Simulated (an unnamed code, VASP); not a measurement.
# BiTeI: VASP beside the unnamed code

Aim: how closely do two programs agree when they are given the same cell, functional and k mesh?

Main program and level: unnamed code; plane waves, with VASP 6.6.1 beside it; single point at PBEsol.

**1. Set-up**

Symmetry: P3m1, No. 156, trigonal system. Conventional cell: a = 4.396 Å, b = 4.396 Å, c = 7.223 Å, α = 90.00°, β = 90.00°, γ = 120.00°. Nearest to Bi lie 3 Te at 3.05 Å and 3 I at 3.29 Å. Nearest to I lie 3 Bi at 3.29 Å. Te has 3 Bi at 3.05 Å nearest. Farther neighbours and most contacts between anions are not listed.

Coordinates:

```cif
data_structure
_symmetry_space_group_name_H-M 'P 1'
_symmetry_Int_Tables_number 1
_cell_length_a 4.3957
_cell_length_b 4.3957
_cell_length_c 7.2227
_cell_angle_alpha 90.000
_cell_angle_beta 90.000
_cell_angle_gamma 120.000
_cell_volume 120.86
loop_
_atom_site_label
_atom_site_type_symbol
_atom_site_fract_x
_atom_site_fract_y
_atom_site_fract_z
_atom_site_occupancy
Bi1 Bi 0.00000 0.00000 0.92134 1
I2 I 0.33333 0.66667 0.21109 1
Te3 Te 0.66667 0.33333 0.68688 1
```

**2. The unnamed code: single point, PBEsol**

The unnamed code runs on its default PAW (the set named soft_2) files.

With cell and atoms fixed, the geometry can't cause a difference; cores, projectors, grids and the points listed under the comparison can.

Contents of input.yaml:

```yaml
crystal:
  lattice:
    - [4.3956872641, 0.0, 0.0]
    - [-2.1978436321, 3.8067768378, 0.0]
    - [0.0, 0.0, 7.22271835]
  atoms:
    - { symbol: Bi, position: [0.0, 0.0, 0.92133509] }
    - { symbol: I, position: [0.3333333333, 0.6666666667, 0.21108586] }
    - { symbol: Te, position: [0.6666666667, 0.3333333333, 0.68687904] }
hamiltonian:
  xc: pbesol
  pseudopotentials: { kind: paw }
kpoints:
  mp_grid: { grid: [8, 8, 4] }
scf:
  occupations: { method: gaussian, width: 0.05 }
  n_extra_bands: 4
output:
  forces: true
  stress: true
  eigenvalues: true
```

Run with:

```bash
$ dft run input.yaml --threads 2 --pin off --max-ram 4608MiB --backend cpu --events-out ev --progress --plain --runs-dir out
```

Numbers of over 12 decimals in the logs are rounded to 6 here.

Log:

```text
scf.n_extra_bands = 4 over 24 filled bands (N_el = 48.0): the run solves 28 bands
Engine: dft, aarch64-unknown-linux-gnu
Pseudopotentials: kind: paw
Pseudopotential: Bi, paw, valence charge 15, recommended cutoff 420 eV (normal), Bi.paw
Pseudopotential: I, paw, valence charge 17, recommended cutoff 420 eV (normal), I.paw
Pseudopotential: Te, paw, valence charge 16, recommended cutoff 420 eV (normal), Te.paw
Functional definition: PBEsol
  exchange = pbesol_x
  correlation = pbesol_c
Crystal: 3 atoms, lattice volume = 120.861 Å³
Basis set: ecut = 420 eV, 2347 PW (Γ), exchange–correlation on 60×60×100 points (8 copies of the dense FFT grid, shifted against one another)
Bands: 28, of which v1, the nominal top of the filled ones, is band 24 counted from 1 (23 counted from 0)
Symmetry: 6 space group operations
Space group: P3m1 (ITA 156), of the structure as read, at distance tolerance 4.9e-5 Å
k-points: 35 of 256 (time reversal used)
Non-local potential: Bi, projectors of the file, l = 0: 2, l = 1: 2, l = 2: 2, l = 3: 2
Non-local potential: I, projectors of the file, l = 0: 2, l = 1: 2, l = 2: 2, l = 3: 2
Non-local potential: Te, projectors of the file, l = 0: 2, l = 1: 2, l = 2: 2, l = 3: 2
PAW form: soft (Blöchl's): semilocal exchange-correlation on the pseudo side does not see the compensation charge
PAW frozen core: Bi, regenerated for the run's functional, and the local potential with it (the file was generated under x = pbe(κ = 0.804, μ = 0.219515), c = pbe(β = 0.066725))
PAW frozen core: I, regenerated for the run's functional, and the local potential with it (the file was generated under x = pbe(κ = 0.804, μ = 0.219515), c = pbe(β = 0.066725))
PAW frozen core: Te, regenerated for the run's functional, and the local potential with it (the file was generated under x = pbe(κ = 0.804, μ = 0.219515), c = pbe(β = 0.066725))
PAW one-centre angular grid: Bi, 590 points (default); XC on 64 Gauss nodes
PAW one-centre angular grid: I, 590 points (default); XC on 64 Gauss nodes
PAW one-centre angular grid: Te, 590 points (default); XC on 64 Gauss nodes
Initial density: superposition of atomic densities (neutral atoms: chi_scale 0, normalization atom), corrected by the library's trained network
Initial wavefunctions: pseudopotential atomic-orbital guess
Functional: x = pbesol(κ = 0.804, μ = 0.123457), c = pbesol(β = 0.046)
SCF iter   1: F=—  HF=-26576.816780 eV  |F-HF|=—  |Δ(HF+E_count)|=         —  Δρ=2.04e-3  dr2=1.09e-2  ethr=1.77e-3  ⟨swp⟩=7.5  Hψ=4703  notcnv=0
preconditioner: auto → Resta (q_TF=auto, 2.339 Å⁻¹)  ε∞=4.1  [insulator: Δε(μ)=1.228 eV  Ē_g=8.168 eV  σ=0.050 eV  W_gap=1.00  n_scr=22 (ndim 8)  ℏωp=14.3 eV  f_vac=0.096  D(μ)=0.00/eV (n_scr^D=0)  ε∞_Penn≈4.1]
SCF iter   2: F=—  HF=-26576.812534 eV  |F-HF|=—  |Δ(HF+E_count)|=   4.25e-3  Δρ=1.07e-3  dr2=1.39e-3  ethr=2.27e-5  ⟨swp⟩=2.0  Hψ=1986  notcnv=0
SCF iter   3: F=—  HF=-26576.812658 eV  |F-HF|=—  |Δ(HF+E_count)|=   1.24e-4  Δρ=3.61e-4  dr2=1.64e-4  ethr=2.90e-6  ⟨swp⟩=2.7  Hψ=1774  notcnv=0
SCF iter   4: F=—  HF=-26576.812750 eV  |F-HF|=—  |Δ(HF+E_count)|=   9.18e-5  Δρ=1.38e-4  dr2=3.11e-5  ethr=3.41e-7  ⟨swp⟩=2.0  Hψ=1182  notcnv=0
SCF iter   5: F=—  HF=-26576.812780 eV  |F-HF|=—  |Δ(HF+E_count)|=   3.01e-5  Δρ=3.00e-5  dr2=2.15e-6  ethr=6.48e-8  ⟨swp⟩=2.0  Hψ=1234  notcnv=0
SCF iter   6: F=—  HF=-26576.812781 eV  |F-HF|=—  |Δ(HF+E_count)|=   1.74e-6  Δρ=1.21e-5  dr2=2.86e-7  ethr=4.48e-9  ⟨swp⟩=2.1  Hψ=1627  notcnv=0
SCF iter   7: F=-26576.812782 eV  HF=-26576.812782 eV  |F-HF|=6.13e-8  |Δ(HF+E_count)|=   5.04e-7  Δρ=3.31e-6  dr2=2.92e-8  ethr=2.08e-10  ⟨swp⟩=7.6  Hψ=4695  notcnv=0
SCF 1 converged in 7 iterations: F = -26576.812782 eV  dr2 = 2.92e-8
  greatest PAW one-centre occupation: 0.999 electrons in one spin orbital (limit 2), on the I atom at site 1 (counted from 0), in its partial waves of l = 2
SCF converged after 7 iterations
Free energy (F): -26576.812782 eV
Harris-Foulkes:  -26576.812782 eV  (|F-HF|=6.13e-8)
Internal energy: -26576.812782 eV  (E = F + TS)
E sigma→0 (E₀):  -26576.812782 eV
Fermi energy:    6.654629 eV
--- Per-component energies (eV) ---
  E_band       = -821.350263
  E_kinetic    = 669.923517
  E_local      = -5343.647133  (includes V_loc(G=0)·N_el)
  E_nonlocal   = 166.303237
  E_hartree    = 2572.565152
  E_xc         = -400.248232
  E_vxc        = -375.750193  (∫ρ·V_xc dr)
  E_paw        = -19829.768922  (= ΣΔE_a)
  E_vpaw       = -1083.315510  (= ΣTr[D̂ρ^β])
  E_aug_tail   = -0.000620  (compensation charges beyond the density's cutoff)
  E_ewald      = -4412.816489
  E_core_change = 0.876709  (= ΣΔE_core)
  E_smearing   = -0.000000  (= −TS)
  E_closure    = 0.000000  (closes the sum)
  Σ components = -26576.812782   (vs F -26576.812782, Δ=0.00e0)
--- Forces (eV/Å), atoms counted from 1 ---
  atom   1  Bi     0.00000000    -0.00000000     0.05666454
  atom   2  I     -0.00000000    -0.00000000    -0.13971684
  atom   3  Te     0.00000000     0.00000000     0.08299201
  max |Σ_I F_I| component: 6.03e-5 eV/Å
--- Stress (GPa, compression-positive) ---
       -1.224759       0.000000       0.000000
        0.000000      -1.224759      -0.000000
        0.000000      -0.000000      -1.190149
  P = ⅓ Tr σ = -1.2132 GPa (-12.132 kbar)
--- Band table (eV; the first three rows and the last of 35) ---
  k-point 0: bands = [... 20 lower, 4.8871, 5.3795, 5.3969, 5.3969, 7.6123, 8.2077, 8.2077, 11.8524]
  k-point 1: bands = [... 20 lower, 4.8542, 5.4616, 5.4616, 5.7057, 7.4546, 8.1250, 8.1250, 12.0397]
  k-point 2: bands = [... 20 lower, 4.8266, 5.5227, 5.5227, 5.9774, 7.2793, 8.0428, 8.0428, 11.8422]
  k-point 34: bands = [... 20 lower, 3.0499, 5.0270, 5.2142, 5.5746, 8.3336, 8.7608, 9.1660, 12.1865]
```

Run time: 5.8 s. Hardware: 2 threads of Arm Neoverse V1, shared host; peak memory 0.41 GiB.

Reading the cycles: dr2 is the Hartree energy of the density residual (eV), the measure of convergence; HF is the Harris–Foulkes estimate of the energy, which meets the free energy F at convergence.

The run ends at a pressure of -1.21 GPa, with forces up to 0.14 eV/Å.

**3. VASP: single point, PBEsol**

The same cell, functional, mesh and smearing now go to VASP, with its own data sets and cutoff.

Lines of VASP's logs that name or quote its potential files are left out.

Contents of INCAR:

```
SYSTEM = BiTeI
PREC = Accurate
ENCUT = 400
EDIFF = 1E-05
NELM = 100
ISMEAR = 0
SIGMA = 0.05
LREAL = .FALSE.
ALGO = Normal
GGA = PS
NBANDS = 20
LORBIT = 11
LWAVE = .FALSE.
LCHARG = .FALSE.
KPAR = 2
```

Contents of POSCAR:

```
BiTeI
1.0
    4.3956872641      0.0000000000      0.0000000000
   -2.1978436321      3.8067768378      0.0000000000
    0.0000000000      0.0000000000      7.2227183500
Bi I Te
1 1 1
Direct
    0.0000000000      0.0000000000      0.9213350900
    0.3333333333      0.6666666667      0.2110858600
    0.6666666667      0.3333333333      0.6868790400
```

Contents of KPOINTS:

```
Automatic mesh
0
Gamma
8 8 4
0 0 0
```

Potentials, in the order of the species: Bi_d, I and Te (PBE family, release 64).

Run with:

```bash
$ mpirun -np 2 vasp_std
```

Log:

```text
[banner, memory and clock lines left out]
running    2 mpi-ranks, on    1 nodes
 distrk:  each k-point on    1 cores,    2 groups
 distr:  one band on    1 cores,    1 groups

 POSCAR found type information on POSCAR BiI Te
 POSCAR found :  3 types and       3 ions
|                                                                             |
|               ----> ADVICE to this user running VASP <----                  |
|                                                                             |
|     You enforced a specific xc type in the INCAR file but a different       |
|     [... a line on the potential file left out ...]
|     I HOPE YOU KNOW WHAT YOU ARE DOING!                                     |
|                                                                             |

 LDA part: xc-table for (Slater+PW92), standard interpolation
 POSCAR, INCAR and KPOINTS ok, starting setup
 FFT: planning ... GRIDC
 FFT: planning ... GRID_SOFT
 FFT: planning ... GRID
 WAVECAR not read
 entering main loop
       N       E                     dE             d eps       ncg     rms          rms(c)
DAV:   1     0.196418742632E+03    0.19642E+03   -0.10255E+04  1400   0.111E+03
DAV:   2     0.596420159150E+01   -0.19045E+03   -0.18442E+03  1652   0.279E+02
DAV:   3    -0.103007732811E+02   -0.16265E+02   -0.16138E+02  1688   0.928E+01
DAV:   4    -0.107892182710E+02   -0.48844E+00   -0.48823E+00  1836   0.189E+01
DAV:   5    -0.108000670469E+02   -0.10849E-01   -0.10848E-01  1888   0.240E+00    0.475E+00
DAV:   6    -0.105892187619E+02    0.21085E+00   -0.72905E-01  1840   0.481E+00    0.344E+00
DAV:   7    -0.105840183615E+02    0.52004E-02   -0.13456E-01  1660   0.169E+00    0.128E+00
DAV:   8    -0.105842554564E+02   -0.23709E-03   -0.12383E-02  1596   0.751E-01    0.405E-01
DAV:   9    -0.105842822144E+02   -0.26758E-04   -0.12460E-03  1652   0.244E-01    0.133E-01
DAV:  10    -0.105843163494E+02   -0.34135E-04   -0.15590E-04  1648   0.731E-02    0.302E-02
DAV:  11    -0.105843265743E+02   -0.10225E-04   -0.20434E-05  1300   0.281E-02    0.139E-02
DAV:  12    -0.105843274249E+02   -0.85056E-06   -0.30771E-06   920   0.142E-02
   1 F= -.10584327E+02 E0= -.10584327E+02  d E =-.176275E-10
```

OUTCAR, selected parts (step 3):

```text
ion  position               nearest neighbor table
   1  0.000  0.000  0.921-   3 3.05   3 3.05   3 3.05   2 3.29   2 3.29   2 3.29
   2  0.333  0.667  0.211-   1 3.29   1 3.29   1 3.29
   3  0.667  0.333  0.687-   1 3.05   1 3.05   1 3.05

  LATTYP: Found a hexagonal cell.
 ALAT       =     4.3956872641
 C/A-ratio  =     1.6431374472

 Subroutine GETGRP returns: Found  6 space group operations
 (whereof  6 operations were pure point group operations)

The static configuration has the point symmetry C_3v.

 Found     35 irreducible k-points:

   k-points           NKPTS =     35   k-points in BZ     NKDIM =     35   number of bands    NBANDS=     20

   dimension x,y,z NGX =    30 NGY =   30 NGZ =   48
   dimension x,y,z NGXF=    60 NGYF=   60 NGZF=   96

   ENCUT  =  400.0 eV  29.40 Ry    5.42 a.u.   7.17  7.17 11.78*2*pi/ulx,y,z

   NELECT =      28.0000    total number of electrons

 k-points in reciprocal lattice and weights: Automatic mesh
   0.00000000  0.00000000  0.00000000       0.004
   0.12500000  0.00000000  0.00000000       0.023
   0.25000000  0.00000000  0.00000000       0.023
   0.37500000  0.00000000  0.00000000       0.023
   0.50000000  0.00000000  0.00000000       0.012
   0.12500000  0.12500000  0.00000000       0.023
   0.25000000  0.12500000  0.00000000       0.047
   0.37500000  0.12500000  0.00000000       0.047
   0.25000000  0.25000000  0.00000000       0.023
[...]
0.25000000  0.25000000  0.50000000       0.023
   0.37500000  0.25000000  0.50000000       0.023

 average (electrostatic) potential at core
       1-107.0163       2 -91.5502       3 -89.9380

 E-fermi :   3.6419

 k-point     1 :       0.0000    0.0000    0.0000
  band No.  band energies     occupation
    ...
     10       2.2910      2.00000
     11       2.2910      2.00000
     12       2.7935      2.00000
     13       2.8018      2.00000
     14       2.8018      2.00000
     15       5.0048      0.00000
     16       5.6107      0.00000
     17       5.6107      0.00000
     18       9.2532      0.00000
     19       9.7922      0.00000
    ...

 k-point     2 :       0.1250    0.0000    0.0000
  band No.  band energies     occupation
    ...
     10       1.8487      2.00000
     11       1.9718      2.00000
     12       2.7490      2.00000
     13       2.8796      2.00000
     14       3.2397      2.00000
     15       5.2048      0.00000
     16       5.6403      0.00000
     17       5.7839      0.00000
     18       9.3685      0.00000
     19       9.8687      0.00000
    ...

 k-point     3 :       0.2500    0.0000    0.0000
  band No.  band energies     occupation
    ...
     10       1.0907      2.00000
     11       1.4821      2.00000
     12       2.5580      2.00000
     13       2.8473      2.00000
     14       3.1357      2.00000
     15       5.2421      0.00000
     16       6.0793      0.00000
     17       6.3868      0.00000
     18       8.6499      0.00000
     19      10.0889      0.00000
    ...

  Total       -0.9203233     -0.9203233     -0.8863228      0.0000000      0.0000000      0.0000000
  in kB      -12.2001763    -12.2001763    -11.7494516      0.0000000      0.0000000      0.0000000
  external PRESSURE =     -12.0499348 kB  Pullay stress =       0.0000000 kB

  energy-cutoff  :      400.00
  volume of cell :      120.86
      direct lattice vectors                 reciprocal lattice vectors
     4.395687264  0.000000000  0.000000000     0.227495711  0.131344710  0.000000000
    -2.197843632  3.806776838  0.000000000     0.000000000  0.262689420  0.000000000
     0.000000000  0.000000000  7.222718350     0.000000000  0.000000000  0.138452028

 POSITION                                       TOTAL-FORCE (eV/Angst)
 -----------------------------------------------------------------------------------
      0.00000      0.00000      6.65454         0.000000     -0.000000      0.070442
     -0.00000      2.53785      1.52461        -0.000000      0.000000     -0.136110
      2.19784      1.26893      4.96113         0.000000     -0.000000      0.065668
 -----------------------------------------------------------------------------------
    total drift:                               -0.000000     -0.000000     -0.002099

  FREE ENERGIE OF THE ION-ELECTRON SYSTEM (eV)
  ---------------------------------------------------
  free  energy   TOTEN  =       -10.5843274249 eV

  energy  without entropy=      -10.5843274248  energy(sigma->0) =      -10.58432742

 total charge
# of ion       s       p       d       tot
------------------------------------------
    1        1.607   1.080   9.947  12.634
    2        1.517   2.729   0.012   4.258
    3        1.398   1.923   0.019   3.340
--------------------------------------------------
tot          4.523   5.731   9.979  20.233

[... 3 further parts left out ...]
```

The run ends at a pressure of -1.20 GPa, with forces up to 0.14 eV/Å.

**4. Comparison**

Known differences besides the PAW data sets themselves: the data sets hold 48 valence electrons in the unnamed code (default PAW (the set named soft_2) files) and 28 in VASP; the cutoff is 420 eV in the unnamed code and 400 eV in VASP; the unnamed code makes its cores anew for this functional, VASP keeps those of its PBE data sets; VASP leaves aspherical gradient terms in its spheres out (LASPH is not set), the unnamed code keeps them. Total energies have different zeros and are not compared.

Compared:

```csv
quantity,unnamed code,VASP,difference
pressure (GPa),-1.21,-1.20,-0.01
gap on the k mesh (eV),1.253,1.247,+0.006
```

Forces (eV/Å; atoms numbered as in POSCAR):

```csv
atom,"unnamed code x, y, z","VASP x, y, z"
Bi1,"0.000, 0.000, 0.057","0.000, 0.000, 0.070"
I2,"0.000, 0.000, -0.140","0.000, 0.000, -0.136"
Te3,"0.000, 0.000, 0.083","0.000, 0.000, 0.066"
```

The forces differ by 7.5 meV/Å r.m.s., which is 13.5 % of the r.m.s. force of 0.06 eV/Å (both taken over all components). The unnamed code's pressure holds a Pulay correction of 0.02 GPa; VASP's holds none.

**5. Summary of results**

```
r.m.s. force difference (single point, PBEsol) : 7.5 meV/Å
```

What this shows: The r.m.s. force difference is 7.5 meV/Å (single point, PBEsol), within the 12 meV/Å picked in this series as the mark of a large difference. 1 further run on this material is not shown. How closely two codes agree says nothing of how well the functional describes the real material.

[Lines on the potential files, build, host, timing and source positions are cut from VASP's logs without a mark.]

[Logs are printed without paths, hosts, clocks, repeated set-up lines and the standing remarks that a program may print on its own settings, such as how far it seeks lower states.]

[Hosts, paths, dates, database ids (printed as entryN), source tags and the programs' standing remarks are cut or masked in the printed files.]
